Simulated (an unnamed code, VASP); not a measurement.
**Ba2Mg17 (R-3m): VASP beside the unnamed code**

Wanted: the spread between two codes on one cell, functional and k mesh. The cell is taken from a series of runs on this material, whose earlier steps may have relaxed, scaled, displaced or heated it; both programs get it as it stands.

Calculated with the unnamed code; plane waves, with VASP 6.6.1 beside it; PBE.

## 1. The starting structure

The structure is trigonal, space group R-3m (No. 166). The conventional cell has a = 10.614 Å, b = 10.614 Å, c = 15.474 Å, α = 90.00°, β = 90.00°, γ = 120.00°. Nearest to Ba lie 19 Mg at 3.73 to 4.09 Å. Nearest to Mg lie 9 Mg at 3.07 to 3.32 Å and 3 Ba at 3.83 to 4.09 Å. Nearest to Mg lie 13 Mg at 3.01 to 3.45 Å and 1 Ba at 3.73 Å. Nearest to Mg lie 10 Mg at 3.03 to 3.25 Å and 2 Ba at 4.06 Å. Nearest to Mg lie 10 Mg at 3.03 to 3.45 Å and 2 Ba at 3.77 Å. Farther neighbours are not listed.

## 2. VASP: relaxation of cell and atoms, PBE

The relaxed volume is the usual yardstick between codes: in a stiff, nearly cubic crystal its relative difference is about their pressure difference at one cell divided by the bulk modulus.

Lines of VASP's logs that name or quote its potential files are left out.

File INCAR:

```
SYSTEM = Ba2Mg17
PREC = Accurate
ENCUT = 600
EDIFF = 1E-07
NELM = 120
ISMEAR = -1
SIGMA = 0.05
LREAL = .FALSE.
ALGO = Normal
GGA = PE
NBANDS = 46
LORBIT = 11
LWAVE = .FALSE.
LCHARG = .FALSE.
ISIF = 3
IBRION = 2
NSW = 80
EDIFFG = -0.005
LASPH = .TRUE.
GGA_COMPAT = .FALSE.
NELMIN = 4
KPAR = 4
```

File POSCAR:

```
Ba2Mg17
1.0
    5.3070150000      3.0640060000      5.1581120000
   -5.3070150000      3.0640060000      5.1581120000
    0.0000000000     -6.1280130000      5.1581120000
Ba Mg
2 17
Direct
    0.6616861982      0.6616861982      0.6616860902
    0.3383137916      0.3383137916      0.3383137364
    0.3462351084      0.3462351084      0.8468501779
    0.3462351204      0.8468502496      0.3462350247
    0.0972067610      0.0972067610      0.0972067452
    0.9027932287      0.9027932287      0.9027930814
    0.9999999626      0.9999999626      0.4999998810
    0.4999999529      0.0000000471      0.0000000000
    0.0000000471      0.4999999529      0.0000000000
    0.2925847204      0.7074152796      0.0000000000
    0.9999999258      0.2925847405      0.7074151398
    0.7074152789      0.9999999051      0.2925846222
    0.7074152796      0.2925847204      0.0000000000
    0.9999999051      0.7074152789      0.2925846222
    0.2925847109      0.0000000847      0.7074152044
    0.6537648694      0.1531497401      0.6537648019
    0.6537648813      0.6537648813      0.1531496487
    0.1531497401      0.6537648694      0.6537648019
    0.8468502496      0.3462351204      0.3462350247
```

File KPOINTS:

```
Automatic mesh
0
Gamma
5 5 5
0 0 0
```

The projector-augmented-wave data sets are Ba_sv and Mg (PBE family, release 64).

Started as:

```
> mpirun -np 4 vasp_std
```

Numbers of over 12 decimals in the logs are rounded to 6 here.

Output:

```text
[banner, memory and clock lines left out]
running    4 mpi-ranks, on    1 nodes
 distrk:  each k-point on    1 cores,    4 groups
 distr:  one band on    1 cores,    1 groups

 POSCAR found type information on POSCAR BaMg
 POSCAR found :  2 types and      19 ions
|                                                                             |
|               ----> ADVICE to this user running VASP <----                  |
|                                                                             |
|     You have a (more or less) 'large supercell' and for larger cells it     |
|     might be more efficient to use real-space projection operators.         |
|     Therefore, try LREAL= Auto in the INCAR file.                           |
|     Mind: For very accurate calculation, you might also keep the            |
|     reciprocal projection scheme (i.e. LREAL=.FALSE.).                      |
|                                                                             |

 LDA part: xc-table for (Slater+PW92), standard interpolation
 POSCAR, INCAR and KPOINTS ok, starting setup
 FFT: planning ... GRIDC
 FFT: planning ... GRID_SOFT
 FFT: planning ... GRID
 WAVECAR not read
 entering main loop
       N       E                     dE             d eps       ncg     rms          rms(c)
DAV:   1     0.215885893180E+03    0.21589E+03   -0.18870E+04  1748   0.998E+02
DAV:   2    -0.570903199836E+00   -0.21646E+03   -0.20664E+03  2380   0.144E+02
DAV:   3    -0.300210534983E+02   -0.29450E+02   -0.29067E+02  2180   0.483E+01
DAV:   4    -0.310670491985E+02   -0.10460E+01   -0.10420E+01  2664   0.788E+00
DAV:   5    -0.310828424505E+02   -0.15793E-01   -0.15789E-01  2156   0.107E+00    0.509E+00
DAV:   6    -0.307604354034E+02    0.32241E+00   -0.52644E-01  2354   0.161E+00    0.280E+00
DAV:   7    -0.306908236196E+02    0.69612E-01   -0.32164E-01  2376   0.136E+00    0.108E+00
DAV:   8    -0.306800829048E+02    0.10741E-01   -0.28766E-02  2370   0.637E-01    0.222E-01
DAV:   9    -0.306787372922E+02    0.13456E-02   -0.40545E-03  2266   0.230E-01    0.558E-02
DAV:  10    -0.306787868286E+02   -0.49536E-04   -0.11691E-03  2336   0.961E-02    0.233E-02
DAV:  11    -0.306787794952E+02    0.73334E-05   -0.82260E-05  2314   0.270E-02    0.146E-02
DAV:  12    -0.306787885262E+02   -0.90310E-05   -0.19520E-05  2232   0.170E-02    0.528E-03
DAV:  13    -0.306787872540E+02    0.12723E-05   -0.10395E-06  2352   0.297E-03    0.228E-03
DAV:  14    -0.306787869671E+02    0.28688E-06   -0.10287E-07  1384   0.138E-03    0.137E-03
DAV:  15    -0.306787866171E+02    0.35000E-06   -0.14279E-07  1682   0.155E-03    0.244E-04
DAV:  16    -0.306787865581E+02    0.59002E-07   -0.37639E-08  1174   0.666E-04
   1 F= -.30678787E+02 E0= -.30627672E+02  d E =-.306788E+02
[...]
2 F= -.30684647E+02 E0= -.30633657E+02  d E =-.586071E-02
[...]
3 F= -.30685262E+02 E0= -.30634329E+02  d E =-.647503E-02
[...]
4 F= -.30685638E+02 E0= -.30634808E+02  d E =-.376612E-03
[...]
5 F= -.30685830E+02 E0= -.30635129E+02  d E =-.568010E-03
[...]
6 F= -.30685833E+02 E0= -.30635151E+02  d E =-.571222E-03
[...]
7 F= -.30685938E+02 E0= -.30635259E+02  d E =-.104805E-03
 ZBRENT: can't locate minimum, use default step
 trial-energy change:   -0.000105  1 .order   -0.000104   -0.000117   -0.000091
 step:   5.5837(harm=  6.2910)  dis= 0.00637  next Energy=   -30.686097 (dE=-0.265E-03)
 bond charge predicted
       N       E                     dE             d eps       ncg     rms          rms(c)
DAV:   1    -0.306859498466E+02   -0.12241E-04   -0.70298E-02  1748   0.672E-01    0.581E-02
DAV:   2    -0.306860925384E+02   -0.14269E-03   -0.23553E-03  1970   0.144E-01    0.220E-02
DAV:   3    -0.306860951793E+02   -0.26409E-05   -0.99796E-05  2596   0.246E-02    0.919E-03
DAV:   4    -0.306860951520E+02    0.27246E-07   -0.36157E-06  2210   0.650E-03    0.382E-03
DAV:   5    -0.306860952647E+02   -0.11266E-06   -0.56853E-07  2116   0.276E-03    0.897E-04
DAV:   6    -0.306860952129E+02    0.51764E-07   -0.62049E-08  1234   0.803E-04
   8 F= -.30686095E+02 E0= -.30635425E+02  d E =-.262407E-03
 curvature:  -3.66 expect dE=-0.494E-04 dE for cont linesearch -0.298E-05
 trial: gam= 0.05544 g(F)=  0.101E-04 g(S)=  0.337E-05 ort = 0.903E-05 (trialstep = 0.223E+01)
 search vector abs. value=  0.148E-04
 reached required accuracy - stopping structural energy minimisation
```

From OUTCAR (step 2):

```text
ion  position               nearest neighbor table
   1  0.662  0.662  0.662-   6 3.73  12 3.77  14 3.77  11 3.77  13 3.77  10 3.77  15 3.77   3 3.83
                             4 3.83  19 3.83  18 3.92  16 3.92  17 3.92   7 4.06   8 4.06   9 4.06
   2  0.338  0.338  0.338-   5 3.73  15 3.77  13 3.77  10 3.77  11 3.77  14 3.77  12 3.77  17 3.83
                            16 3.83  18 3.83   4 3.92  19 3.92   3 3.92   8 4.06   9 4.06   7 4.06
   3  0.346  0.346  0.847-   8 3.07   9 3.07  16 3.09  18 3.09  15 3.21  11 3.21  13 3.24  10 3.24
                             5 3.32   1 3.83   2 3.92   2 4.09
   4  0.346  0.847  0.346-   8 3.07   7 3.07  18 3.09  17 3.09  10 3.21  14 3.21  12 3.24  15 3.24
                             5 3.32   1 3.83   2 3.92   2 4.09
   5  0.097  0.097  0.097-   6 3.01   7 3.25   8 3.25   9 3.25   4 3.32  19 3.32   3 3.32  14 3.45
                            12 3.45  10 3.45  13 3.45  15 3.45  11 3.45   2 3.73
   6  0.903  0.903  0.903-   5 3.01   7 3.25   8 3.25   9 3.25  16 3.32  18 3.32  17 3.32  15 3.45
                            11 3.45  12 3.45  14 3.45  13 3.45  10 3.45   1 3.73
   7  1.000  1.000  0.500-  12 3.03  14 3.03  11 3.03  15 3.03  16 3.07  18 3.07   4 3.07  19 3.07
                             5 3.25   6 3.25   1 4.06   2 4.06
   8  0.500  0.000  0.000-  12 3.03  13 3.03  10 3.03  15 3.03   4 3.07   3 3.07  17 3.07  16 3.07
                             5 3.25   6 3.25   2 4.06   1 4.06
   9  0.000  0.500  0.000-  14 3.03  10 3.03  13 3.03  11 3.03  19 3.07   3 3.07  17 3.07  18 3.07
                             5 3.25   6 3.25   2 4.06   1 4.06
  10  0.293  0.707  0.000-   9 3.03   8 3.03  14 3.11  15 3.11   4 3.21  18 3.21  17 3.24   3 3.24
                             5 3.45   6 3.45   2 3.77   1 3.77
  11  1.000  0.293  0.707-   7 3.03   9 3.03  15 3.11  13 3.11  16 3.21   3 3.21  19 3.24  18 3.24
                             6 3.45   5 3.45   1 3.77   2 3.77
  12  0.707  1.000  0.293-   8 3.03   7 3.03  14 3.11  13 3.11  17 3.21  19 3.21   4 3.24  16 3.24
                             5 3.45   6 3.45   1 3.77   2 3.77
  13  0.707  0.293  0.000-   8 3.03   9 3.03  12 3.11  11 3.11  19 3.21  16 3.21  17 3.24   3 3.24
                             5 3.45   6 3.45   2 3.77   1 3.77
  14  1.000  0.707  0.293-   9 3.03   7 3.03  12 3.11  10 3.11  17 3.21   4 3.21  19 3.24  18 3.24
                             5 3.45   6 3.45   1 3.77   2 3.77
  15  0.293  0.000  0.707-   8 3.03   7 3.03  11 3.11  10 3.11   3 3.21  18 3.21  16 3.24   4 3.24
                             6 3.45   5 3.45   2 3.77   1 3.77
  16  0.654  0.153  0.654-   7 3.07   8 3.07  19 3.09   3 3.09  11 3.21  13 3.21  15 3.24  12 3.24
                             6 3.32   2 3.83   1 3.92   1 4.09
  17  0.654  0.654  0.153-   8 3.07   9 3.07   4 3.09  19 3.09  14 3.21  12 3.21  10 3.24  13 3.24
                             6 3.32   2 3.83   1 3.92   1 4.09
  18  0.153  0.654  0.654-   7 3.07   9 3.07   4 3.09   3 3.09  15 3.21  10 3.21  11 3.24  14 3.24
                             6 3.32   2 3.83   1 3.92   1 4.09
  19  0.847  0.346  0.346-   9 3.07   7 3.07  16 3.09  17 3.09  13 3.21  12 3.21  11 3.24  14 3.24
                             5 3.32   1 3.83   2 3.92   2 4.09

  LATTYP: Found a trigonal (rhomboedric) cell.
 ALAT       =     8.0099101358
 COS(alpha) =     0.1220387694

 Subroutine GETGRP returns: Found 12 space group operations
 (whereof 12 operations were pure point group operations)

The static configuration has the point symmetry D_3d.

 Found     19 irreducible k-points:

   k-points           NKPTS =     19   k-points in BZ     NKDIM =     19   number of bands    NBANDS=     46

   dimension x,y,z NGX =    64 NGY =   64 NGZ =   64
   dimension x,y,z NGXF=   128 NGYF=  128 NGZF=  128

   ENCUT  =  600.0 eV  44.10 Ry    6.64 a.u.  16.00 16.00 16.00*2*pi/ulx,y,z

   NELECT =      54.0000    total number of electrons

 k-points in reciprocal lattice and weights: Automatic mesh
   0.00000000  0.00000000  0.00000000       0.008
   0.20000000  0.00000000  0.00000000       0.048
   0.40000000  0.00000000  0.00000000       0.048
   0.20000000  0.20000000  0.00000000       0.048
   0.40000000  0.20000000  0.00000000       0.096
  -0.40000000  0.20000000  0.00000000       0.096
  -0.20000000  0.20000000  0.00000000       0.048
   0.40000000  0.40000000  0.00000000       0.048
  -0.40000000  0.40000000  0.00000000       0.048
[...]
0.40000000  0.40000000  0.40000000       0.016
  -0.40000000  0.40000000  0.40000000       0.048

 average (electrostatic) potential at core
       1 -37.9652       2 -37.9652       3 -39.5099       4 -39.5099       5 -39.5472
       6 -39.5472       7 -39.3823       8 -39.3823       9 -39.3823      10 -39.4830
      11 -39.4830      12 -39.4830      13 -39.4830      14 -39.4830      15 -39.4830
      16 -39.5099      17 -39.5099      18 -39.5099      19 -39.5099

 E-fermi :   2.2173

 k-point     1 :       0.0000    0.0000    0.0000
  band No.  band energies     occupation
    ...
     24       1.0927      2.00000
     25       1.5086      2.00000
     26       1.7376      1.99986
     27       1.7376      1.99986
     28       1.8372      1.99900
     29       2.9732      0.00000
     30       3.1788      0.00000
     31       3.1788      0.00000
     32       3.3076      0.00000
     33       3.3076      0.00000
    ...

 k-point     2 :       0.2000    0.0000    0.0000
  band No.  band energies     occupation
    ...
     24       1.3438      2.00000
     25       1.5889      1.99999
     26       1.6979      1.99994
     27       1.9070      1.99597
     28       2.2528      0.65922
     29       2.5671      0.00183
     30       2.8619      0.00001
     31       2.9920      0.00000
     32       3.5038      0.00000
     33       3.7719      0.00000
    ...

 k-point     3 :       0.4000    0.0000    0.0000
  band No.  band energies     occupation
    ...
     24       1.6472      1.99998
     25       1.7304      1.99988
     26       1.7458      1.99984
     27       2.2155      1.01824
     28       2.2576      0.61737
     29       2.2965      0.34068
     30       2.6469      0.00037
     31       3.0935      0.00000
     32       3.3109      0.00000
     33       3.5598      0.00000
    ...

  Total        0.0171642      0.0171642      0.0271480      0.0000000     -0.0000000     -0.0000000
  in kB        0.0541489      0.0541489      0.0856454      0.0000000     -0.0000000     -0.0000000
  external PRESSURE =       0.0646477 kB  Pullay stress =       0.0000000 kB

  energy-cutoff  :      600.00
  volume of cell :      507.86
      direct lattice vectors                 reciprocal lattice vectors
     5.312218173  3.067010050  5.195198145     0.094122640  0.054341735  0.064161817
    -5.312218173  3.067010050  5.195198145    -0.094122640  0.054341735  0.064161817
     0.000000000 -6.134021108  5.195198150     0.000000000 -0.108683471  0.064161806

 POSITION                                       TOTAL-FORCE (eV/Angst)
 -----------------------------------------------------------------------------------
      0.00000     -0.00000     10.32362         0.000000      0.000000     -0.001039
      0.00000     -0.00000      5.26198         0.000000     -0.000000      0.001039
      0.00000     -3.07391      8.00099         0.000000      0.001542      0.003887
     -2.66208      1.53696      8.00099         0.001335     -0.000771      0.003887
      0.00000     -0.00000      1.51949         0.000000      0.000000     -0.004808
      0.00000     -0.00000     14.06610         0.000000     -0.000000      0.004808
      0.00000      3.06701     12.98799         0.000000      0.000000      0.000000
      2.65611      1.53351      2.59760         0.000000      0.000000      0.000000
     -2.65611      1.53351      2.59760         0.000000      0.000000      0.000000
     -2.20757      3.06701      5.19520        -0.003067      0.000000      0.000000
      3.75989     -0.37831     10.39040         0.001533     -0.002656      0.000000
     -1.55232      3.44532     10.39040         0.001533      0.002656     -0.000000
      2.20757      3.06701      5.19520         0.003067      0.000000      0.000000
      1.55232      3.44532     10.39040        -0.001533      0.002656     -0.000000
      1.55232     -3.44532      5.19520        -0.001533     -0.002656      0.000000
      2.66208     -1.53696      7.58461        -0.001335      0.000771     -0.003887
      0.00000      3.07391      7.58461         0.000000     -0.001542     -0.003887
     -2.66208     -1.53696      7.58461         0.001335      0.000771     -0.003887
      2.66208      1.53696      8.00099        -0.001335     -0.000771      0.003887
 -----------------------------------------------------------------------------------
    total drift:                               -0.000013     -0.000588      0.000572

  FREE ENERGIE OF THE ION-ELECTRON SYSTEM (eV)
  ---------------------------------------------------
  free  energy   TOTEN  =       -30.6860952129 eV

  energy  without entropy=      -30.5847548291  energy(sigma->0) =      -30.63542502

 reached required accuracy - stopping structural energy minimisation

 total charge
# of ion       s       p       d       tot
------------------------------------------
    1        2.017   5.577   0.338   7.932
    2        2.017   5.577   0.338   7.932
    3        0.215   0.123   0.008   0.346
    4        0.215   0.123   0.008   0.346
    5        0.206   0.117   0.008   0.332
    6        0.206   0.117   0.008   0.332
    7        0.215   0.138   0.011   0.364
    8        0.215   0.138   0.011   0.364
    9        0.215   0.138   0.011   0.364
   10        0.215   0.124   0.009   0.348
   11        0.215   0.124   0.009   0.348
   12        0.215   0.124   0.009   0.348
   13        0.215   0.124   0.009   0.348
   14        0.215   0.124   0.009   0.348
   15        0.215   0.124   0.009   0.348
   16        0.215   0.123   0.008   0.346
   17        0.215   0.123   0.008   0.346
   18        0.215   0.123   0.008   0.346
   19        0.215   0.123   0.008   0.346
--------------------------------------------------
tot          7.670  13.285   0.830  21.786

[... 3 further parts left out ...]
```

Harder data sets than Ba_sv exist (the GW ones), and pressures, volumes and forces can shift noticeably with them. The run keeps the 12 symmetry operations of its start, so it cannot find a distortion of lower symmetry.

(Part 1 of 2 ends here.)

[Lines on the potential files, build, host, timing and source positions are cut from VASP's logs without a mark.]

[Logs are printed without paths, hosts, clocks, repeated set-up lines and the standing remarks that a program may print on its own settings, such as how far it seeks lower states.]

[Hosts, paths, dates, database ids (printed as entryN), source tags and the programs' standing remarks are cut or masked in the printed files.]

[VASP runs that did not converge can be left out without a line of their own.]
